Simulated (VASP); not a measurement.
# Li2Pt (P6/mmm) in VASP: a series of runs

Li2Pt is run at these levels: PBEsol; tasks: single point.

All numbers are computed with VASP 6.6.1; they aren't measurements. Logs are shortened: lines on timing, memory, paths and dates and some standing lists are left out, and cuts for length are marked.

## Step 1: The cell of the first run

It takes space group P6/mmm (No. 191, hexagonal). The conventional cell has a = 4.186 Å, b = 4.186 Å, c = 2.661 Å, α = 90.00°, β = 90.00°, γ = 120.00°. Within 3.2 Å of Li (site symmetry -6m2) lie 5 Li at 2.42 to 2.66 Å and 6 Pt at 2.76 Å. Pt (site symmetry 6/mmm) has 2 Pt at 2.66 Å and 12 Li at 2.76 Å within 3.5 Å.

## Step 2: Single point, PBEsol

Contents of INCAR:

```
SYSTEM = Li2Pt
PREC = Accurate
ENCUT = 520
EDIFF = 1E-6
ISMEAR = 1
SIGMA = 0.1
LREAL = .FALSE.
LASPH = .TRUE.
NELM = 80
ALGO = Normal
ISIF = 2
LWAVE = .FALSE.
LCHARG = .FALSE.
GGA = PS
NBANDS = 15
```

Contents of KPOINTS:

```
regular mesh
0
G
  8 8 11
  0 0 0
```

Contents of POSCAR:

```
Li2Pt
1.0
    4.1860000000      0.0000000000      0.0000000000
   -2.0930000000      3.6251823400      0.0000000000
    0.0000000000      0.0000000000      2.6610000000
Li Pt
2 1
Direct
    0.3333333333      0.6666666667      0.5000000000
    0.6666666667      0.3333333333      0.5000000000
    0.0000000000      0.0000000000      0.0000000000
```

Potentials or basis: VASP PAW PBE potentials, release 64 (Li_sv, Pt).

Command:

```sh
$ cat potpaw_PBE.64/Li_sv/POTCAR potpaw_PBE.64/Pt/POTCAR > POTCAR
$ mpirun -np 1 vasp_std > vasp.out
```

OUTCAR:

```text
SYSTEM = Li2Pt
   PREC = Accurate
   ENCUT = 520
   EDIFF = 1E-6
   ISMEAR = 1
   LREAL = .FALSE.
   LASPH = .TRUE.
   NELM = 80
   ISIF = 2
   GGA = PS

 ion  position               nearest neighbor table
   1  0.333  0.667  0.500-   2 2.42   2 2.42   2 2.42   3 2.76   3 2.76   3 2.76   3 2.76   3 2.76
                             3 2.76
   2  0.667  0.333  0.500-   1 2.42   1 2.42   1 2.42   3 2.76   3 2.76   3 2.76   3 2.76   3 2.76
                             3 2.76
   3  0.000  0.000  0.000-   1 2.76   2 2.76   1 2.76   2 2.76   1 2.76   1 2.76   2 2.76   2 2.76
                             2 2.76   2 2.76   1 2.76   1 2.76

  LATTYP: Found a hexagonal cell.
 ALAT       =     4.1860000000
 C/A-ratio  =     0.6356903966

  Lattice vectors:

 A1 = (   4.1860000000,   0.0000000000,   0.0000000000)
 A2 = (  -2.0930000000,   3.6251823400,   0.0000000000)
 A3 = (   0.0000000000,   0.0000000000,   2.6610000000)

Analysis of symmetry for initial positions (statically):
=====================================================================
 Subroutine PRICEL returns:
 Original cell was already a primitive cell.

 Routine SETGRP: Setting up the symmetry group for a
 hexagonal supercell.

 Subroutine GETGRP returns: Found 24 space group operations
 (whereof 24 operations were pure point group operations)
 out of a pool of 24 trial point group operations.

The static configuration has the point symmetry D_6h.

Analysis of symmetry for dynamics (positions and initial velocities):
=====================================================================
 Subroutine PRICEL returns:
 Original cell was already a primitive cell.

 Routine SETGRP: Setting up the symmetry group for a
 hexagonal supercell.

 Subroutine GETGRP returns: Found 24 space group operations
 (whereof 24 operations were pure point group operations)
 out of a pool of 24 trial point group operations.

The dynamic configuration has the point symmetry D_6h.

 Subroutine INISYM returns: Found 24 space group operations
 (whereof 24 operations are pure point group operations),
 and found     1 'primitive' translations

----------------------------------------------------------------------------------------

                                     Primitive cell

  volume of cell :      40.3807

  direct lattice vectors                    reciprocal lattice vectors
     4.186000000  0.000000000  0.000000000     0.238891543  0.137924097  0.000000000
    -2.093000000  3.625182340  0.000000000     0.000000000  0.275848194  0.000000000
[... 96 lines left out ...]
   TEBEG  =    0.0;   TEEND  =   0.0 temperature during run
   PSTRESS=    0.0 pullay stress
   NELECT =      16.0000    total number of electrons
   NUPDOWN=      -1.0000    fix difference up-down
   EMIN   =  10.00;   EMAX   =-10.00  energy-range for DOS
   EFERMI =   0.00;   METHOD = LEGACY
   ISMEAR =     1;   SIGMA  =   0.10  broadening in eV -4-tet -1-fermi 0-gaus
   EFERMI_NEDOS =   21; number of points for ismear=-14 and -15
   IALGO  =     38    algorithm
   IMIX   =      4    mixing-type and parameters
     AMIX     =   0.40;   BMIX     =  1.00
     AMIX_MAG =   1.60;   BMIX_MAG =  1.00
  volume/ion in A,a.u.               =      13.46        90.83
  Fermi-wavevector in a.u.,A,eV,Ry     =   1.202422  2.272248 19.671551  1.445818
  Thomas-Fermi vector in A             =   2.338204
   LORBIT       =      0    0 simple, 1 ext, 2 COOP (PROOUT), +10 PAW based schemes
   GGA     = PS    functional components
   LHFCALC =     F    Hartree Fock is set to
   AEXX    =    0.0000 exact exchange contribution
   IVDW    =     0    specifies the selected vdW correction
   LEPSILON=     F    determine dielectric tensor
   LRPA    =     F    only Hartree local field effects (RPA)
 non-spin polarized calculation
 Methfessel and Paxton  Order N= 1 SIGMA  =   0.10
  energy-cutoff  :      520.00
  volume of cell :       40.38
 maximum number of plane-waves:      1102
 NGX is ok and might be reduce to    32
   NGX = 15   NGY = 15   NGZ =  9

 number of electron      15.9999993 magnetization

 Free energy of the ion-electron system (eV)
  ---------------------------------------------------
  ext. energy  EPLUGINS =         0.00000000
  ---------------------------------------------------
  free energy    TOTEN  =       -12.36880107 eV

  energy without entropy =      -12.36865016  energy(sigma->0) =      -12.36875077

 E-fermi :   5.0973     XC(G=0): -10.2986

 val. band max:        4.9874819074   @ k =   0.3750   0.0000   0.0909
 cond. band min:       5.1429104357   @ k =   0.3750   0.1250   0.1818
 fundamental gap:      0.1554285283
 Fermi energy:         5.0973451406

 k-point     1 :       0.0000    0.0000    0.0000
  band No.  band energies     occupation
      1     -39.9576      2.00000
      2     -39.8448      2.00000
      3      -1.5960      2.00000
      4       0.6806      2.00000
      5       1.7839      2.00000
      6       1.7839      2.00000
      7       4.4364      2.00000
      8       4.4364      2.00000
      9       8.9080      0.00000
     10       8.9080      0.00000
     11      11.4908      0.00000
     12      11.4908      0.00000
     13      14.1809      0.00000
     14      15.1342      0.00000
[... 401 lines left out ...]
      2     -39.8650      2.00000
      3       0.1429      2.00000
      4       1.6204      2.00000
      5       2.1318      2.00000
      6       2.6840      2.00000
      7       3.0207      2.00000
      8       3.0462      2.00000
      9       5.5712     -0.00000
     10       7.6581      0.00000
     11      12.6321      0.00000
     12      14.9900      0.00000
     13      15.3311      0.00000
     14      16.6241      0.00000
     15      20.2075      0.00000

 [... further k-points ...]
[... 5 lines left out ...]
  --------------------------------------------------------------------------------------
  -------------------------------------------------------------------------------------
  Total       -0.2340718     -0.2340718     -0.9219575      0.0000000      0.0000000     -0.0000000
  in kB       -9.2872209     -9.2872209    -36.5803235      0.0000000      0.0000000     -0.0000000
  external PRESSURE =     -18.3849217 kB  Pullay stress =       0.0000000 kB

 VOLUME and BASIS-vectors are now :
 -----------------------------------------------------------------------------
  energy-cutoff  :      520.00
  volume of cell :       40.38
      direct lattice vectors                 reciprocal lattice vectors
     4.186000000  0.000000000  0.000000000     0.238891543  0.137924097  0.000000000
    -2.093000000  3.625182340  0.000000000     0.000000000  0.275848194  0.000000000
     0.000000000  0.000000000  2.661000000     0.000000000  0.000000000  0.375798572

 POSITION                                       TOTAL-FORCE (eV/Angst)
 -----------------------------------------------------------------------------------
     -0.00000      2.41679      1.33050        -0.000000      0.000000     -0.000000
      2.09300      1.20839      1.33050         0.000000     -0.000000      0.000000
      0.00000      0.00000      0.00000        -0.000000      0.000000      0.000000
 -----------------------------------------------------------------------------------
    total drift:                                0.000000     -0.000000     -0.000000

  FREE ENERGIE OF THE ION-ELECTRON SYSTEM (eV)
  ---------------------------------------------------
  free  energy   TOTEN  =       -12.3688010726 eV

  energy  without entropy=      -12.3686501608  energy(sigma->0) =      -12.36875077
```

Wall time 27 s (1 thread of Intel Xeon Platinum 8259CL at 2.50GHz (Skylake/Cascade Lake), shared host); peak memory 0.18 GiB.

Results:

```yaml
Free_energy: -12.3688 eV
Band_gap_on_the_k_mesh: zero (band 8 reaches 5.85 eV, above the bottom of band 9 at 4.37 eV)
```

Caveat: the cutoff is under 1.25 times the usual one of these potentials, so pressure, stress and relaxed cells hold a basis-set (Pulay) error; the PAW data sets were made with another functional, which shifts forces and pressure a little; spin-orbit coupling is left out, which moves the levels of the heavy elements.

## Step 3: Single point, PBEsol

This run uses another cell than the first one, of 14.00 Å³/atom, 1.040 times its volume.

Contents of INCAR:

```
SYSTEM = Li2Pt
PREC = Accurate
ENCUT = 520
EDIFF = 1E-7
ISMEAR = 1
SIGMA = 0.1
LREAL = .False.
LASPH = .True.
NELM = 60
ALGO = Normal
ISIF = 2
LWAVE = .False.
LCHARG = .True.
GGA = PS
LELF = .True.
LVHAR = .True.
NBANDS = 15
```

Contents of KPOINTS:

```
Automatic mesh
0
Gamma
  8 8 11
  0 0 0
```

Contents of POSCAR:

```
Li2Pt
1.0
    4.2410852644      0.0000000000      0.0000000000
   -2.1205426322      3.6728875783      0.0000000000
    0.0000000000      0.0000000000      2.6960171736
Li Pt
2 1
Direct
    0.3333333333      0.6666666667      0.5000000000
    0.6666666667      0.3333333333      0.5000000000
    0.0000000000      0.0000000000      0.0000000000
```

Potentials or basis: VASP PAW PBE potentials, release 64 (Li_sv, Pt).

Command:

```sh
$ cat potpaw_PBE.64/Li_sv/POTCAR potpaw_PBE.64/Pt/POTCAR > POTCAR
$ mpirun -np 1 vasp_std > vasp.out
```

Wall time 29 s (1 thread of Intel Xeon Platinum 8259CL at 2.50GHz (Skylake/Cascade Lake), shared host); peak memory 0.17 GiB.

Results (log left out):

```yaml
Free_energy: -12.3390 eV
Band_gap_on_the_k_mesh: zero (band 8 reaches 5.50 eV, above the bottom of band 9 at 4.03 eV)
```

Levels at points of the mesh, in eV from the Fermi level:
| k point | band 5 | band 6 | band 7 | band 8 | band 9 | band 10 | band 11 | band 12 |
| --- | --- | --- | --- | --- | --- | --- | --- | --- |
| (0.00, 0.00, 0.00) | -3.16 | -3.16 | -0.67 | -0.67 | 3.75 | 3.75 | 6.22 | 6.22 |
| (0.50, 0.00, 0.00) | -2.20 | -2.20 | -1.89 | -0.79 | -0.69 | 0.56 | 7.28 | 11.97 |

Caveat: the cutoff is under 1.25 times the usual one of these potentials, so pressure, stress and relaxed cells hold a basis-set (Pulay) error; the PAW data sets were made with another functional, which shifts forces and pressure a little; spin-orbit coupling is left out, which moves the levels of the heavy elements.

## Step 4: Single point, PBEsol

This run uses another cell than the first one, of 14.54 Å³/atom, 1.080 times its volume.

Contents of INCAR:

```
SYSTEM = Li2Pt
PREC     = Accurate       ! precision mode
ENCUT    = 520            ! plane-wave cutoff, eV
EDIFF    = 1E-6           ! SCF threshold, eV
ISMEAR   = 1              ! smearing method
SIGMA    = 0.1            ! smearing width, eV
LREAL    = .FALSE.        ! projectors in reciprocal space
LASPH    = .TRUE.         ! aspherical terms in the spheres
NELM     = 60             ! most SCF steps
ALGO     = Normal         ! electronic algorithm
ISIF     = 2              ! what is computed and relaxed
LWAVE    = .FALSE.        ! write WAVECAR
LCHARG   = .FALSE.        ! write CHGCAR
GGA      = PS             ! functional
NBANDS   = 15             ! bands
```

Contents of KPOINTS:

```
regular mesh
0
G
  8 8 11
  0 0 0
```

Contents of POSCAR:

```
Li2Pt
1.0
    4.2947755877      0.0000000000      0.0000000000
   -2.1473877938      3.7193847622      0.0000000000
    0.0000000000      0.0000000000      2.7301475965
Li Pt
2 1
Direct
    0.3333333333      0.6666666667      0.5000000000
    0.6666666667      0.3333333333      0.5000000000
    0.0000000000      0.0000000000      0.0000000000
```

Potentials or basis: VASP PAW PBE potentials, release 64 (Li_sv, Pt).

Command:

```sh
$ cat potpaw_PBE.64/Li_sv/POTCAR potpaw_PBE.64/Pt/POTCAR > POTCAR
$ mpirun -np 1 vasp_std > vasp.out
```

OUTCAR:

```text
SYSTEM = Li2Pt
   PREC = Accurate
   ENCUT = 520
   EDIFF = 1E-6
   ISMEAR = 1
   LREAL = .FALSE.
   LASPH = .TRUE.
   NELM = 60
   ISIF = 2
   GGA = PS

 ion  position               nearest neighbor table
   1  0.333  0.667  0.500-   2 2.48   2 2.48   2 2.48   3 2.83   3 2.83   3 2.83   3 2.83   3 2.83
                             3 2.83
   2  0.667  0.333  0.500-   1 2.48   1 2.48   1 2.48   3 2.83   3 2.83   3 2.83   3 2.83   3 2.83
                             3 2.83
   3  0.000  0.000  0.000-   1 2.83   2 2.83   1 2.83   2 2.83   1 2.83   1 2.83   2 2.83   2 2.83
                             2 2.83   2 2.83   1 2.83   1 2.83
[... 625 lines left out ...]
     15      18.8515      0.00000

 [... further k-points ...]
[... 5 lines left out ...]
  --------------------------------------------------------------------------------------
  -------------------------------------------------------------------------------------
  Total       -1.2420264     -1.2420264     -2.7541432     -0.0000000     -0.0000000     -0.0000000
  in kB      -45.6292901    -45.6292901   -101.1810987     -0.0000000     -0.0000000     -0.0000000
  external PRESSURE =     -64.1465596 kB  Pullay stress =       0.0000000 kB

 VOLUME and BASIS-vectors are now :
 -----------------------------------------------------------------------------
  energy-cutoff  :      520.00
  volume of cell :       43.61
      direct lattice vectors                 reciprocal lattice vectors
     4.294775588  0.000000000  0.000000000     0.232841037  0.134430835  0.000000000
    -2.147387794  3.719384762  0.000000000     0.000000000  0.268861670  0.000000000
     0.000000000  0.000000000  2.730147597     0.000000000  0.000000000  0.366280563

 POSITION                                       TOTAL-FORCE (eV/Angst)
 -----------------------------------------------------------------------------------
     -0.00000      2.47959      1.36507        -0.000000      0.000000      0.000000
      2.14739      1.23979      1.36507        -0.000000      0.000000      0.000000
      0.00000      0.00000      0.00000         0.000000     -0.000000      0.000000
 -----------------------------------------------------------------------------------
    total drift:                                0.000000     -0.000000     -0.000000

  FREE ENERGIE OF THE ION-ELECTRON SYSTEM (eV)
  ---------------------------------------------------
  free  energy   TOTEN  =       -12.2861054465 eV

  energy  without entropy=      -12.2862390844  energy(sigma->0) =      -12.28614999
```

It took 28 s on 1 thread of Intel Xeon Platinum 8259CL at 2.50GHz (Skylake/Cascade Lake), shared host; peak memory 0.18 GiB.

Results:

* Free energy: -12.2861 eV
* Band gap on the k mesh: zero (band 8 reaches 5.19 eV, above the bottom of band 9 at 3.71 eV)

Caveat: the cutoff is under 1.25 times the usual one of these potentials, so pressure, stress and relaxed cells hold a basis-set (Pulay) error; the PAW data sets were made with another functional, which shifts forces and pressure a little; spin-orbit coupling is left out, which moves the levels of the heavy elements.

## Step 5: The runs side by side

```tsv
cell	gap on the mesh (eV)
a = 4.186, b = 4.186, c = 2.661 Å, angles 90.0, 90.0, 120.0°, 3 atoms	none
a = 4.241, b = 4.241, c = 2.696 Å, angles 90.0, 90.0, 120.0°, 3 atoms	none
a = 4.295, b = 4.295, c = 2.730 Å, angles 90.0, 90.0, 120.0°, 3 atoms	none
```

Alike in all rows: task single point; level PBEsol; potentials or basis VASP PAW PBE potentials, release 64 (Li_sv, Pt); no spin polarisation; k mesh 8 × 8 × 11; cutoff (eV) 520; smearing methfessel-paxton 0.1 eV.

Caveats: the cutoff is under 1.25 times the usual one of these potentials, so pressure, stress and relaxed cells hold a basis-set (Pulay) error; the PAW data sets were made with another functional, which shifts forces and pressure a little; spin-orbit coupling is left out, which moves the levels of the heavy elements.

Absolute energies hang on the potentials; compare differences alone.
